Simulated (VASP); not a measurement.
# KNd2Sb3 (Pmm2) in VASP: relaxation of cell and atoms with PBE

Aim: the relaxation of cell and atoms of KNd2Sb3 with PBE.

Program: VASP 6.6.1. These are calculated values, not measurements. Logs are shortened: lines on timing, memory, paths and dates and some standing lists are left out, and cuts for length are marked.

## Step 1: The cell of the first run

It takes space group Pmm2 (No. 25, orthorhombic). The conventional cell has a = 4.156 Å, b = 5.176 Å, c = 8.987 Å, α = 90.00°, β = 90.00°, γ = 90.00°. K (site symmetry mm2) has 3 Sb at 2.87 to 2.89 Å and 6 Nd at 3.38 to 3.62 Å within 3.8 Å. Nd (site symmetry mm2) has 2 K at 3.38 Å and 10 Sb at 3.59 to 4.03 Å and 2 Nd at 4.16 Å within 4.4 Å. Nd (site symmetry mm2) has 8 Sb at 3.43 to 3.78 Å and 4 K at 3.62 Å and 2 Nd at 4.16 Å within 4.5 Å. Sb (site symmetry mm2) has 5 Sb at 3.10 to 4.16 Å and 6 Nd at 3.74 to 3.78 Å within 4.2 Å. Within 3.8 Å of Sb (site symmetry mm2) lie 2 K at 2.89 Å and 1 Sb at 3.10 Å and 6 Nd at 3.43 to 3.59 Å. Sb (site symmetry mm2) has 1 K at 2.87 Å and 2 Sb at 3.11 Å and 4 Nd at 3.61 Å within 3.8 Å.

The cell was built from a structure type or drawn by symmetry, and may not be a known phase.

## Step 2: Relaxation of cell and atoms, PBE

INCAR reads:

```
SYSTEM = KNd2Sb3
PREC     = Accurate       ! precision mode
ENCUT    = 500            ! plane-wave cutoff, eV
EDIFF    = 1E-7           ! SCF threshold, eV
ISMEAR   = 0              ! smearing method
SIGMA    = 0.2            ! smearing width, eV
LREAL    = .FALSE.        ! projectors in reciprocal space
LASPH    = .TRUE.         ! aspherical terms in the spheres
NELM     = 200            ! most SCF steps
ALGO     = Normal         ! electronic algorithm
ISIF     = 3              ! what is computed and relaxed
LWAVE    = .FALSE.        ! write WAVECAR
LCHARG   = .FALSE.        ! write CHGCAR
GGA      = PE             ! functional
IBRION   = 2              ! ionic algorithm
NSW      = 36             ! ionic steps
EDIFFG   = -0.08          ! ionic threshold
GGA_COMPAT= .FALSE.      
NELMIN   = 4            
LMAXMIX  = 6              ! l up to which the mixer works
```

KPOINTS reads:

```
Automatic mesh
0
G
  4 3 2
  0 0 0
```

POSCAR reads:

```
KNd2Sb3
1.0
    4.1558257600      0.0000000000      0.0000000000
    0.0000000000      5.1762336400      0.0000000000
    0.0000000000      0.0000000000      8.9872911100
K Nd Sb
1 2 3
Direct
    0.5000000000      0.5000000000      0.3249149900
    0.0000000000      0.5000000000      0.0282520000
    0.0000000000      0.0000000000      0.4849210100
    0.5000000000      0.0000000000      0.8361600000
    0.5000000000      0.0000000000      0.1815239900
    0.5000000000      0.5000000000      0.6442279800
```

Potentials or basis: VASP PAW PBE potentials, release 64 (K_sv, Nd_3, Sb), 4f in core.

Launch:

```console
cat potpaw_PBE.64/K_sv/POTCAR potpaw_PBE.64/Nd_3/POTCAR potpaw_PBE.64/Sb/POTCAR > POTCAR
mpirun -np 1 vasp_std > vasp.out
```

OUTCAR:

```text
SYSTEM = KNd2Sb3
   PREC = Accurate
   ENCUT = 500
   EDIFF = 1E-7
   ISMEAR = 0
   LREAL = .FALSE.
   LASPH = .TRUE.
   NELM = 200
   ISIF = 3
   GGA = PE
   IBRION = 2
   NSW = 36
   EDIFFG = -0.08
   NELMIN = 4

 ion  position               nearest neighbor table
   1  0.500  0.500  0.325-   6 2.87   5 2.89   5 2.89   2 3.38   2 3.38   3 3.62   3 3.62   3 3.62
                             3 3.62
   2  0.000  0.500  0.028-   1 3.38   1 3.38   5 3.59   5 3.59   5 3.59   5 3.59   4 3.74   4 3.74
                             4 3.74   4 3.74
   3  0.000  0.000  0.485-   5 3.43   5 3.43   6 3.61   6 3.61   6 3.61   6 3.61   1 3.62   1 3.62
                             1 3.62   1 3.62   4 3.78   4 3.78
   4  0.500  0.000  0.836-   5 3.10   6 3.11   6 3.11   2 3.74   2 3.74   2 3.74   2 3.74   3 3.78
                             3 3.78
   5  0.500  0.000  0.182-   1 2.89   1 2.89   4 3.10   3 3.43   3 3.43   2 3.59   2 3.59   2 3.59
                             2 3.59
   6  0.500  0.500  0.644-   1 2.87   4 3.11   4 3.11   3 3.61   3 3.61   3 3.61   3 3.61

  LATTYP: Found a simple orthorhombic cell.
 ALAT       =     4.1558257600
 B/A-ratio  =     1.2455367330
 C/A-ratio  =     2.1625764960

  Lattice vectors:

 A1 = (   4.1558257600,   0.0000000000,   0.0000000000)
 A2 = (   0.0000000000,   5.1762336400,   0.0000000000)
 A3 = (   0.0000000000,   0.0000000000,   8.9872911100)

Analysis of symmetry for initial positions (statically):
=====================================================================
 Subroutine PRICEL returns:
 Original cell was already a primitive cell.

 Routine SETGRP: Setting up the symmetry group for a
 simple orthorhombic supercell.

 Subroutine GETGRP returns: Found  4 space group operations
 (whereof  4 operations were pure point group operations)
 out of a pool of  8 trial point group operations.

The static configuration has the point symmetry C_2v.

Analysis of symmetry for dynamics (positions and initial velocities):
=====================================================================
 Subroutine PRICEL returns:
 Original cell was already a primitive cell.

 Routine SETGRP: Setting up the symmetry group for a
 simple orthorhombic supercell.

 Subroutine GETGRP returns: Found  4 space group operations
 (whereof  4 operations were pure point group operations)
 out of a pool of  8 trial point group operations.

The dynamic configuration has the point symmetry C_2v.

 Subroutine INISYM returns: Found  4 space group operations
 (whereof  4 operations are pure point group operations),
 and found     1 'primitive' translations

----------------------------------------------------------------------------------------

                                     Primitive cell

  volume of cell :     193.3303

  direct lattice vectors                    reciprocal lattice vectors
     4.155825760  0.000000000  0.000000000     0.240626065  0.000000000  0.000000000
     0.000000000  5.176233640  0.000000000     0.000000000  0.193190661  0.000000000
     0.000000000  0.000000000  8.987291110     0.000000000  0.000000000  0.111268233

  length of vectors
     4.155825760  5.176233640  8.987291110     0.240626065  0.193190661  0.111268233

  position of ions in fractional coordinates (direct lattice)
     0.500000000  0.500000000  0.324914990
     0.000000000  0.500000000  0.028252000
     0.000000000  0.000000000  0.484921010
     0.500000000  0.000000000  0.836160000
     0.500000000  0.000000000  0.181523990
     0.500000000  0.500000000  0.644227980

  ion indices of the primitive-cell ions
   primitive index   ion index
                 1           1
                 2           2
                 3           3
                 4           4
                 5           5
                 6           6

----------------------------------------------------------------------------------------

 KPOINTS: Automatic mesh

Automatic generation of k-mesh.
 Grid dimensions read from file:
 generate k-points for:    4    3    2

 Generating k-lattice:

  Cartesian coordinates                     Fractional coordinates (reciprocal lattice)
     0.060156516  0.000000000  0.000000000     0.250000000  0.000000000  0.000000000
     0.000000000  0.064396887  0.000000000     0.000000000  0.333333333  0.000000000
     0.000000000  0.000000000  0.055634116     0.000000000  0.000000000  0.500000000

  Length of vectors
     0.060156516  0.064396887  0.055634116

  Shift w.r.t. Gamma in fractional coordinates (k-lattice)
     0.000000000  0.000000000  0.000000000

 Subroutine IBZKPT returns following result:
 ===========================================

 Found     12 irreducible k-points:

 Following reciprocal coordinates:
            Coordinates               Weight
  0.000000  0.000000  0.000000      1.000000
  0.250000  0.000000  0.000000      2.000000
  0.500000  0.000000  0.000000      1.000000
  0.000000  0.333333  0.000000      2.000000
  0.250000  0.333333  0.000000      4.000000
  0.500000  0.333333  0.000000      2.000000
  0.000000  0.000000  0.500000      1.000000
  0.250000  0.000000  0.500000      2.000000
  0.500000  0.000000  0.500000      1.000000
  0.000000  0.333333  0.500000      2.000000
  0.250000  0.333333  0.500000      4.000000
  0.500000  0.333333  0.500000      2.000000
   k-points           NKPTS =     12   k-points in BZ     NKDIM =     12   number of bands    NBANDS=     27
   number of dos      NEDOS =    301   number of ions     NIONS =      6
   total plane-waves  NPLWV =  84000
   dimension x,y,z NGX =    30 NGY =   40 NGZ =   70
   dimension x,y,z NGXF=    60 NGYF=   80 NGZF=  140
   ions per type =               1   2   3
   NGX,Y,Z   is equivalent  to a cutoff of  12.00, 12.85, 12.95 a.u.
   NGXF,Y,Z  is equivalent  to a cutoff of  24.00, 25.69, 25.90 a.u.
 SYSTEM =  KNd2Sb3
   PREC   = accura    normal or accurate (medium, high low for compatibility)
   ISTART =      0    job   : 0-new  1-cont  2-samecut
   ICHARG =      2    charge: 1-file 2-atom 10-const
   ISPIN  =      1    spin polarized calculation?
   LNONCOLLINEAR =      F non collinear calculations
   LSORBIT =      F    spin-orbit coupling
   LASPH  =      T    aspherical Exc in radial PAW
   ENCUT  =  500.0 eV  36.75 Ry    6.06 a.u.   7.58  9.44 16.39*2*pi/ulx,y,z
   NELM   =    200;   NELMIN=  4; NELMDL= -5     # of ELM steps
   EDIFF  = 0.1E-06   stopping-criterion for ELM
   LREAL  =      F    real-space projection
   EDIFFG = -.8E-01   stopping-criterion for IOM
   NSW    =     36    number of steps for IOM
   IBRION =      2    ionic relax: 0-MD 1-quasi-New 2-CG
   NFREE  =      1    steps in history (QN), initial steepest desc. (CG)
   ISIF   =      3    stress and relaxation
   ISYM   =      2    0-nonsym 1-usesym 2-fastsym
   POTIM  = 0.5000    time-step for ionic-motion
   TEBEG  =    0.0;   TEEND  =   0.0 temperature during run
   PSTRESS=    0.0 pullay stress
   NELECT =      46.0000    total number of electrons
   NUPDOWN=      -1.0000    fix difference up-down
   EMIN   =  10.00;   EMAX   =-10.00  energy-range for DOS
   EFERMI =   0.00;   METHOD = LEGACY
   ISMEAR =     0;   SIGMA  =   0.20  broadening in eV -4-tet -1-fermi 0-gaus
   EFERMI_NEDOS =   21; number of points for ismear=-14 and -15
   IALGO  =     38    algorithm
   IMIX   =      4    mixing-type and parameters
     AMIX     =   0.40;   BMIX     =  1.00
     AMIX_MAG =   1.60;   BMIX_MAG =  1.00
  volume/ion in A,a.u.               =      32.22       217.44
  Fermi-wavevector in a.u.,A,eV,Ry     =   1.014443  1.917018 14.001668  1.029094
  Thomas-Fermi vector in A             =   2.147670
   LORBIT       =      0    0 simple, 1 ext, 2 COOP (PROOUT), +10 PAW based schemes
   GGA     = PE    functional components
   LHFCALC =     F    Hartree Fock is set to
   AEXX    =    0.0000 exact exchange contribution
   IVDW    =     0    specifies the selected vdW correction
   LEPSILON=     F    determine dielectric tensor
   LRPA    =     F    only Hartree local field effects (RPA)
 conjugate gradient relaxation of ions
 non-spin polarized calculation
 Gauss-broadening in eV      SIGMA  =   0.20
  energy-cutoff  :      500.00
  volume of cell :      193.33
 maximum number of plane-waves:      4937
   NGX = 15   NGY = 19   NGZ = 33

--------------------------------------- Ionic step        1  -------------------------------------------

 number of electron      46.0000000 magnetization

 Free energy of the ion-electron system (eV)
  ---------------------------------------------------
  ext. energy  EPLUGINS =         0.00000000
  ---------------------------------------------------
  free energy    TOTEN  =       -23.41370547 eV

  energy without entropy =      -23.32494520  energy(sigma->0) =      -23.36932534

------------------------ aborting loop because EDIFF is reached ----------------------------------------

  FORCE on cell =-STRESS in cart. coord.  units (eV):
  Direction    XX          YY          ZZ          XY          YZ          ZX
  --------------------------------------------------------------------------------------
  -------------------------------------------------------------------------------------
  Total       -1.4321505     -0.9572611      3.0826509      0.0000000      0.0000000      0.0000000
  in kB      -11.8685926     -7.9330645     25.5467064      0.0000000      0.0000000      0.0000000
  external PRESSURE =       1.9150165 kB  Pullay stress =       0.0000000 kB
[... 101 lines left out ...]
  FREE ENERGIE OF THE ION-ELECTRON SYSTEM (eV)
  ---------------------------------------------------
  free  energy   TOTEN  =       -24.1223214549 eV

  energy  without entropy=      -24.0325534477  energy(sigma->0) =      -24.07743745

 E-fermi :   4.5456     XC(G=0):  -9.0087

 val. band max:        4.5307926061   @ k =   0.5000   0.0000   0.5000
 cond. band min:       4.6410091506   @ k =   0.2500   0.0000   0.0000
 fundamental gap:      0.1102165445
 Fermi energy:         4.5455920174

 k-point     1 :       0.0000    0.0000    0.0000
  band No.  band energies     occupation
      1     -34.0423      2.00000
      2     -33.9372      2.00000
      3     -26.7278      2.00000
      4     -15.3344      2.00000
      5     -15.1798      2.00000
      6     -15.1107      2.00000
[... 349 lines left out ...]
     26       5.6042      0.00000
     27       5.7539      0.00000

[... ionic steps 4 to 21 ...]

--------------------------------------- Ionic step       22  -------------------------------------------

 number of electron      46.0000001 magnetization

------------------------ aborting loop because EDIFF is reached ----------------------------------------
[... 75 lines left out ...]
--------------------------------------- Ionic step       24  -------------------------------------------

 number of electron      45.9999999 magnetization

 Free energy of the ion-electron system (eV)
  ---------------------------------------------------
  ext. energy  EPLUGINS =         0.00000000
  ---------------------------------------------------
  free energy    TOTEN  =       -26.99569352 eV

  energy without entropy =      -26.94540334  energy(sigma->0) =      -26.97054843

 E-fermi :   3.7291     XC(G=0):  -8.3801

 val. band max:        3.7199345040   @ k =   0.0000   0.3333   0.0000
 cond. band min:       3.7356967033   @ k =   0.0000   0.0000   0.5000
 fundamental gap:      0.0157621992
 Fermi energy:         3.7291380996

 k-point     1 :       0.0000    0.0000    0.0000
  band No.  band energies     occupation
      1     -34.8476      2.00000
      2     -34.3910      2.00000
      3     -28.0862      2.00000
      4     -16.0472      2.00000
      5     -15.8991      2.00000
      6     -15.8430      2.00000
[... 382 lines left out ...]
  FREE ENERGIE OF THE ION-ELECTRON SYSTEM (eV)
  ---------------------------------------------------
  free  energy   TOTEN  =       -26.9956935158 eV

  energy  without entropy=      -26.9454033437  energy(sigma->0) =      -26.97054843

 reached required accuracy - stopping structural energy minimisation
```

Wall time 11 min (1 thread of Intel Xeon 6975P-C (Granite Rapids), shared host); peak memory 0.33 GiB.

Results:

- Free energy: -26.9957 eV
- Relaxed volume: 38.07 Å³/atom
- Relaxed cell: a = 4.168 Å, b = 4.426 Å, c = 12.385 Å, α = 90.00°, β = 90.00°, γ = 90.00°
- Space group after relaxing (to 0.1 Å): Pmm2 (No. 25)
- Energy gained by relaxing: 597.0 meV/atom
- Ionic steps: 24
- Pressure after relaxing: -0.1 GPa
- Largest force after relaxing: 0.026 eV/Å
- Band gap on the k mesh: zero (bands 23 and 24 overlap by 0.44 eV)

Forces in eV/Å, atoms in the order of the input:
```
K    0.000  0.000  0.019
Nd   0.000  0.000 -0.015
Nd   0.000  0.000 -0.007
Sb   0.000  0.000 -0.005
Sb   0.000  0.000  0.026
Sb   0.000  0.000 -0.018
```

Stress tensor (GPa, compression positive):
```
 0.03  0.00  0.00
 0.00 -0.15  0.00
 0.00  0.00 -0.29
```

The path:
```
step  energy change (eV)  largest force (eV/Å)  pressure (GPa)  volume (Å³)
   1              0.0000                1.3143            0.19       193.33
   2             -0.2493                1.1891           -0.38       194.33
   3             -0.7086                1.0702           -1.29       196.44
   4             -0.7643                1.9663            0.08       197.09
   5             -0.9128                1.4420           -1.10       197.32
   6             -1.1718                1.3683            0.49       191.24
   7             -1.2786                1.1729            2.68       185.09
   8             -1.5036                1.0773            2.15       189.75
   9             -2.0409                1.1230            1.25       204.16
  10             -2.5100                1.9515           -0.30       235.06
  11             -2.5548                1.2377            0.15       226.00
  12             -2.9356                0.8160           -1.11       237.73
  13             -2.9520                0.8719           -1.33       240.16
  14             -3.0841                1.1011            1.05       225.07
  15             -3.0841                1.0986            1.03       225.22
  16             -3.2136                0.9473            0.73       225.33
  17             -3.2963                0.9906            0.47       225.48
  18             -3.4340                0.6795           -0.47       231.30
  19             -3.4787                0.4089           -1.16       236.81
  20             -3.4864                0.6354            1.46       223.12
  21             -3.5263                0.4279            0.12       229.47
  22             -3.5473                0.3514            0.06       229.25
  23             -3.5809                0.0834           -0.10       228.58
  24             -3.5820                0.0256           -0.13       228.43
```

Final structure:
```
K Nd Sb
1.0
     4.16779    0.00000    0.00000
     0.00000    4.42551    0.00000
     0.00000    0.00000   12.38451
K Nd Sb
1 2 3
Cartesian
  2.0839 2.2128 3.9118
  0.0000 2.2128 12.1250
  0.0000 0.0000 8.1610
  2.0839 0.0000 10.6590
  2.0839 0.0000 1.1597
  2.0839 2.2128 7.3293
```

Caveat: the k points lie up to 0.47 Å⁻¹ apart in the final cell; the electronic state changed during the relaxation; the volume moved by over 15 % at a fixed basis, so the end points are rough; spin-orbit coupling is left out, which moves the levels of the heavy elements; the 4f electrons are frozen in the core, so they carry no moment and show no levels. Spin polarisation is off, so any magnetic state and its effect on volume and gap are missing.
